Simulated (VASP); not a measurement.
# Li3Au (I4/mmm) in VASP: single point with PBEsol

Aim: the single point of Li3Au with PBEsol.

Everything below comes from runs of VASP 6.6.1. Logs are shortened: lines on timing, memory, paths and dates and some standing lists are left out, and cuts for length are marked.

## (1) The cell of the first run

It takes space group I4/mmm (No. 139, tetragonal). Conventional cell: a = 4.052 Å, b = 4.052 Å, c = 7.602 Å, α = 90.00°, β = 90.00°, γ = 90.00°. Within 4.1 Å of Li (site symmetry -4m2) lie 14 Li at 2.78 to 4.05 Å and 4 Au at 2.78 Å. Within 4.1 Å of Li (site symmetry 4/mmm) lie 12 Li at 2.78 to 4.05 Å and 6 Au at 2.87 to 3.80 Å. Within 4.1 Å of Au (site symmetry 4/mmm) lie 14 Li at 2.78 to 3.80 Å and 4 Au at 4.05 Å.

## (2) Single point, PBEsol

INCAR reads:

```
ALGO = Normal
EDIFF = 1E-6
ENCUT = 750
GGA = PS
GGA_COMPAT = False
ISIF = 2
ISMEAR = 1
LASPH = True
LCHARG = True
LELF = True
LREAL = False
LVHAR = True
LWAVE = False
NBANDS = 54
NELM = 120
PREC = Accurate
SIGMA = 0.1
```

KPOINTS reads:

```
k-points
0
Gamma
  2 2 4
```

POSCAR reads:

```
Li3Au
1.0
   -4.0521040000      4.0521040000      7.6021440000
    4.0521040000     -4.0521040000      7.6021440000
    2.0260520000      2.0260520000     -3.8010720000
Li Au
12 4
Direct
    0.3750000000      0.1250000000      0.5000000000
    0.1250000000      0.3750000000      0.5000000000
    0.2500000000      0.2500000000      0.0000000000
    0.3750000000      0.6250000000      0.5000000000
    0.1250000000      0.8750000000      0.5000000000
    0.2500000000      0.7500000000      0.0000000000
    0.8750000000      0.1250000000      0.5000000000
    0.6250000000      0.3750000000      0.5000000000
    0.7500000000      0.2500000000      0.0000000000
    0.8750000000      0.6250000000      0.5000000000
    0.6250000000      0.8750000000      0.5000000000
    0.7500000000      0.7500000000      0.0000000000
    0.0000000000      0.0000000000      0.0000000000
    0.0000000000      0.5000000000      0.0000000000
    0.5000000000      0.0000000000      0.0000000000
    0.5000000000      0.5000000000      0.0000000000
```

Potentials or basis: VASP PAW PBE potentials, release 64 (Li_sv, Au).

Started as:

```sh
cat potpaw_PBE.64/Li_sv/POTCAR potpaw_PBE.64/Au/POTCAR > POTCAR
mpirun -np 1 vasp_std > vasp.out
```

OUTCAR:

```text
EDIFF = 1E-6
   ENCUT = 750
   GGA = PS
   ISIF = 2
   ISMEAR = 1
   LASPH = True
   LREAL = False
   NELM = 120
   PREC = Accurate

 ion  position               nearest neighbor table
   1  0.375  0.125  0.500-  15 2.78  16 2.78  13 2.78  15 2.78
   2  0.125  0.375  0.500-  14 2.78  16 2.78  13 2.78  14 2.78
   3  0.250  0.250  0.000-  16 2.87  14 2.87  15 2.87  13 2.87
   4  0.375  0.625  0.500-  15 2.78  16 2.78  14 2.78  16 2.78
   5  0.125  0.875  0.500-  13 2.78  15 2.78  13 2.78  14 2.78
   6  0.250  0.750  0.000-  15 2.87  13 2.87  16 2.87  14 2.87
   7  0.875  0.125  0.500-  13 2.78  14 2.78  13 2.78  15 2.78
   8  0.625  0.375  0.500-  14 2.78  16 2.78  15 2.78  16 2.78
   9  0.750  0.250  0.000-  14 2.87  13 2.87  16 2.87  15 2.87
  10  0.875  0.625  0.500-  13 2.78  14 2.78  14 2.78  16 2.78
  11  0.625  0.875  0.500-  13 2.78  15 2.78  15 2.78  16 2.78
  12  0.750  0.750  0.000-  13 2.87  14 2.87  15 2.87  16 2.87
  13  0.000  0.000  0.000-   1 2.78   2 2.78   5 2.78   7 2.78   5 2.78   7 2.78  10 2.78  11 2.78
                             3 2.87   9 2.87   6 2.87  12 2.87
  14  0.000  0.500  0.000-   2 2.78   4 2.78   5 2.78  10 2.78   2 2.78   7 2.78   8 2.78  10 2.78
                             6 2.87  12 2.87   9 2.87   3 2.87
  15  0.500  0.000  0.000-   1 2.78   7 2.78   8 2.78  11 2.78   1 2.78   4 2.78   5 2.78  11 2.78
                             9 2.87  12 2.87   6 2.87   3 2.87
  16  0.500  0.500  0.000-   4 2.78   8 2.78  10 2.78  11 2.78   1 2.78   2 2.78   4 2.78   8 2.78
                             6 2.87   3 2.87  12 2.87   9 2.87

  Warning from LATTYP: Got some problem with cell dimensions!
  Tried to take original basis but could not verify dimensions!
  LATTYP: Found a base centered monoclinic cell.
 ALAT       =     9.5200675969
 B/A-ratio  =     1.2038865007
 C/A-ratio  =     0.5000000000
 COS(beta)  =    -0.2753286467

  Lattice vectors:

 A1 = (  -2.0260520000,   6.0781560000,   3.8010720000)
 A2 = (   6.0781560000,  -2.0260520000,   3.8010720000)
 A3 = (   2.0260520000,   2.0260520000,  -3.8010720000)

Analysis of symmetry for initial positions (statically):
=====================================================================
 Subroutine PRICEL returns following result:

  LATTYP: Found a body centered tetragonal cell.
 ALAT       =     4.0521040000
 C/A-ratio  =     1.8760979481

  Lattice vectors:

 A1 = (  -2.0260520000,   2.0260520000,   3.8010720000)
 A2 = (   2.0260520000,  -2.0260520000,   3.8010720000)
 A3 = (   2.0260520000,   2.0260520000,  -3.8010720000)

   4 primitive cells build up your supercell.

 Routine SETGRP: Setting up the symmetry group for a
 base centered monoclinic supercell.

 Subroutine GETGRP returns: Found  4 space group operations
 (whereof  4 operations were pure point group operations)
 out of a pool of  4 trial point group operations.

The static configuration has the point symmetry C_2h.

Analysis of symmetry for dynamics (positions and initial velocities):
=====================================================================
 Subroutine PRICEL returns following result:

  LATTYP: Found a body centered tetragonal cell.
 ALAT       =     4.0521040000
 C/A-ratio  =     1.8760979481

  Lattice vectors:

 A1 = (  -2.0260520000,   2.0260520000,   3.8010720000)
 A2 = (   2.0260520000,  -2.0260520000,   3.8010720000)
 A3 = (   2.0260520000,   2.0260520000,  -3.8010720000)

   4 primitive cells build up your supercell.

 Routine SETGRP: Setting up the symmetry group for a
 base centered monoclinic supercell.

 Subroutine GETGRP returns: Found  4 space group operations
 (whereof  4 operations were pure point group operations)
 out of a pool of  4 trial point group operations.

[... 56 lines left out ...]
|           W    W    AA    RRRRR   N    N  II  N    N   GGGG   !!!           |
|           W    W   A  A   R    R  NN   N  II  NN   N  G    G  !!!           |
|           W    W  A    A  R    R  N N  N  II  N N  N  G       !!!           |
|           W WW W  AAAAAA  RRRRR   N  N N  II  N  N N  G  GGG   !            |
|           WW  WW  A    A  R   R   N   NN  II  N   NN  G    G                |
|           W    W  A    A  R    R  N    N  II  N    N   GGGG   !!!           |
|                                                                             |
|     Your reciprocal lattice and k-lattice belong to different lattice       |
|     classes:                                                                |
|                                                                             |
|        The reciprocal lattice is base-centered monoclinic,                  |
|        whereas your k-lattice is body-centered tetragonal.                  |
|                                                                             |
|     Results are often still useful ...                                      |
|                                                                             |
 -----------------------------------------------------------------------------

 Subroutine IBZKPT returns following result:
 ===========================================

 Found      9 irreducible k-points:

 Following reciprocal coordinates:
            Coordinates               Weight
  0.000000  0.000000  0.000000      1.000000
  0.500000  0.000000  0.000000      2.000000
  0.500000  0.500000  0.000000      1.000000
  0.000000  0.000000  0.250000      2.000000
  0.500000  0.000000  0.250000      4.000000
  0.500000  0.500000  0.250000      2.000000
  0.000000  0.000000  0.500000      1.000000
  0.500000  0.000000  0.500000      2.000000
  0.500000  0.500000  0.500000      1.000000
   k-points           NKPTS =      9   k-points in BZ     NKDIM =      9   number of bands    NBANDS=     54
   number of dos      NEDOS =    301   number of ions     NIONS =     16
   total plane-waves  NPLWV = 388800
   dimension x,y,z NGX =    90 NGY =   90 NGZ =   48
   dimension x,y,z NGXF=   180 NGYF=  180 NGZF=   96
   ions per type =              12   4
   NGX,Y,Z   is equivalent  to a cutoff of  15.72, 15.72, 16.76 a.u.
   NGXF,Y,Z  is equivalent  to a cutoff of  31.43, 31.43, 33.53 a.u.
 SYSTEM =  unknown system
   PREC   = accura    normal or accurate (medium, high low for compatibility)
   ISTART =      0    job   : 0-new  1-cont  2-samecut
   ICHARG =      2    charge: 1-file 2-atom 10-const
   ISPIN  =      1    spin polarized calculation?
   LNONCOLLINEAR =      F non collinear calculations
   LSORBIT =      F    spin-orbit coupling
   LASPH  =      T    aspherical Exc in radial PAW
   ENCUT  =  750.0 eV  55.12 Ry    7.42 a.u.  21.26 21.26 10.63*2*pi/ulx,y,z
   NELM   =    120;   NELMIN=  2; NELMDL= -5     # of ELM steps
   EDIFF  = 0.1E-05   stopping-criterion for ELM
   LREAL  =      F    real-space projection
   EDIFFG = 0.1E-04   stopping-criterion for IOM
   NSW    =      0    number of steps for IOM
   IBRION =     -1    ionic relax: 0-MD 1-quasi-New 2-CG
   NFREE  =      0    steps in history (QN), initial steepest desc. (CG)
   ISIF   =      2    stress and relaxation
   ISYM   =      2    0-nonsym 1-usesym 2-fastsym
   POTIM  = 0.5000    time-step for ionic-motion
   TEBEG  =    0.0;   TEEND  =   0.0 temperature during run
   PSTRESS=    0.0 pullay stress
   NELECT =      80.0000    total number of electrons
   NUPDOWN=      -1.0000    fix difference up-down
   EMIN   =  10.00;   EMAX   =-10.00  energy-range for DOS
   EFERMI =   0.00;   METHOD = LEGACY
   ISMEAR =     1;   SIGMA  =   0.10  broadening in eV -4-tet -1-fermi 0-gaus
   EFERMI_NEDOS =   21; number of points for ismear=-14 and -15
   IALGO  =     38    algorithm
   IMIX   =      4    mixing-type and parameters
     AMIX     =   0.40;   BMIX     =  1.00
     AMIX_MAG =   1.60;   BMIX_MAG =  1.00
  volume/ion in A,a.u.               =      15.60       105.29
  Fermi-wavevector in a.u.,A,eV,Ry     =   1.120286  2.117034 17.075879  1.255042
  Thomas-Fermi vector in A             =   2.256932
   LORBIT       =      0    0 simple, 1 ext, 2 COOP (PROOUT), +10 PAW based schemes
   GGA     = PS    functional components
   LHFCALC =     F    Hartree Fock is set to
   AEXX    =    0.0000 exact exchange contribution
   IVDW    =     0    specifies the selected vdW correction
   LEPSILON=     F    determine dielectric tensor
   LRPA    =     F    only Hartree local field effects (RPA)
 non-spin polarized calculation
 Methfessel and Paxton  Order N= 1 SIGMA  =   0.10
  energy-cutoff  :      750.00
  volume of cell :      249.65
 maximum number of plane-waves:     11664
 NGX is ok and might be reduce to    90
   NGX = 43   NGY = 43   NGZ = 21

 number of electron      80.0000000 magnetization

 Free energy of the ion-electron system (eV)
  ---------------------------------------------------
  ext. energy  EPLUGINS =         0.00000000
  ---------------------------------------------------
  free energy    TOTEN  =       -45.08840824 eV

  energy without entropy =      -45.08312115  energy(sigma->0) =      -45.08664588

 E-fermi :   3.5965     XC(G=0):  -9.1938

 val. band max:        3.5306413332   @ k =   0.5000   0.5000   0.2500
 cond. band min:       3.6152097662   @ k =   0.5000   0.0000   0.5000
 fundamental gap:      0.0845684330
 Fermi energy:         3.5965200851

 k-point     1 :       0.0000    0.0000    0.0000
  band No.  band energies     occupation
      1     -42.0681      2.00000
      2     -42.0664      2.00000
      3     -42.0664      2.00000
      4     -42.0658      2.00000
      5     -41.6915      2.00000
      6     -41.6790      2.00000
[... 484 lines left out ...]
     51       9.6454      0.00000
     52       9.6454      0.00000
 [bands above 52 left out]

------------------------ aborting loop because EDIFF is reached ----------------------------------------

  FORCE on cell =-STRESS in cart. coord.  units (eV):
  Direction    XX          YY          ZZ          XY          YZ          ZX
  --------------------------------------------------------------------------------------
  -------------------------------------------------------------------------------------
  Total       -3.3644036     -3.3644036     -0.6608659      0.0000250      0.0001098      0.0001098
  in kB      -21.5919275    -21.5919275     -4.2412773      0.0001607      0.0007046      0.0007050
  external PRESSURE =     -15.8083774 kB  Pullay stress =       0.0000000 kB

 VOLUME and BASIS-vectors are now :
 -----------------------------------------------------------------------------
  energy-cutoff  :      750.00
  volume of cell :      249.65
      direct lattice vectors                 reciprocal lattice vectors
    -4.052104000  4.052104000  7.602144000     0.000000000  0.123392687  0.065770919
     4.052104000 -4.052104000  7.602144000     0.123392687  0.000000000  0.065770919
     2.026052000  2.026052000 -3.801072000     0.246785374  0.246785374  0.000000000

 POSITION                                       TOTAL-FORCE (eV/Angst)
 -----------------------------------------------------------------------------------
      0.00000      2.02605      1.90054        -0.000003      0.000003      0.000000
      2.02605      0.00000      1.90054         0.000003     -0.000003     -0.000000
      0.00000      0.00000      3.80107         0.000000      0.000000      0.000000
      2.02605      0.00000      5.70161        -0.000003      0.000003      0.000000
      4.05210     -2.02605      5.70161         0.000003     -0.000003     -0.000000
      2.02605     -2.02605      7.60214         0.000000      0.000000      0.000000
[... 8 lines left out ...]
     -2.02605      2.02605      3.80107         0.000000      0.000000      0.000000
      0.00000      0.00000      7.60214         0.000000      0.000000      0.000000
 -----------------------------------------------------------------------------------
    total drift:                                0.000000      0.000000     -0.000000

  FREE ENERGIE OF THE ION-ELECTRON SYSTEM (eV)
  ---------------------------------------------------
  free  energy   TOTEN  =       -45.0884082435 eV

  energy  without entropy=      -45.0831211507  energy(sigma->0) =      -45.08664588
```

Wall time 4.9 min (1 thread of AMD EPYC 7R13 (Zen 3), shared host); peak memory 0.72 GiB.

What came out:

```yaml
Free_energy: -45.0884 eV
Pressure: -1.6 GPa
Band_gap_on_the_k_mesh: zero (bands 40 and 41 overlap by 1.14 eV)
```

Levels at points of the mesh, in eV from the Fermi level:
```csv
k point,band 38,band 39,band 40,band 41,band 42,band 43
"(0.00, 0.00, 0.00)",-2.06,-0.94,-0.37,-0.25,1.66,1.66
"(0.50, 0.00, 0.00)",-1.32,0.49,0.49,0.57,0.57,1.57
"(0.50, 0.50, 0.00)",-0.16,0.76,0.76,1.26,1.26,1.38
"(0.00, 0.00, 0.50)",-2.06,-2.06,-0.94,-0.37,-0.25,1.27
"(0.50, 0.00, 0.50)",-1.32,-1.22,-1.22,0.02,0.02,0.49
"(0.50, 0.50, 0.50)",-1.20,-0.16,-0.16,0.24,0.24,0.27
```

Caveat: the k points lie up to 0.44 Å⁻¹ apart, too coarse for converged energies and pressures of a metal; the PAW data sets were made with another functional, which shifts forces and pressure a little; spin-orbit coupling is left out, which moves the levels of the heavy elements.
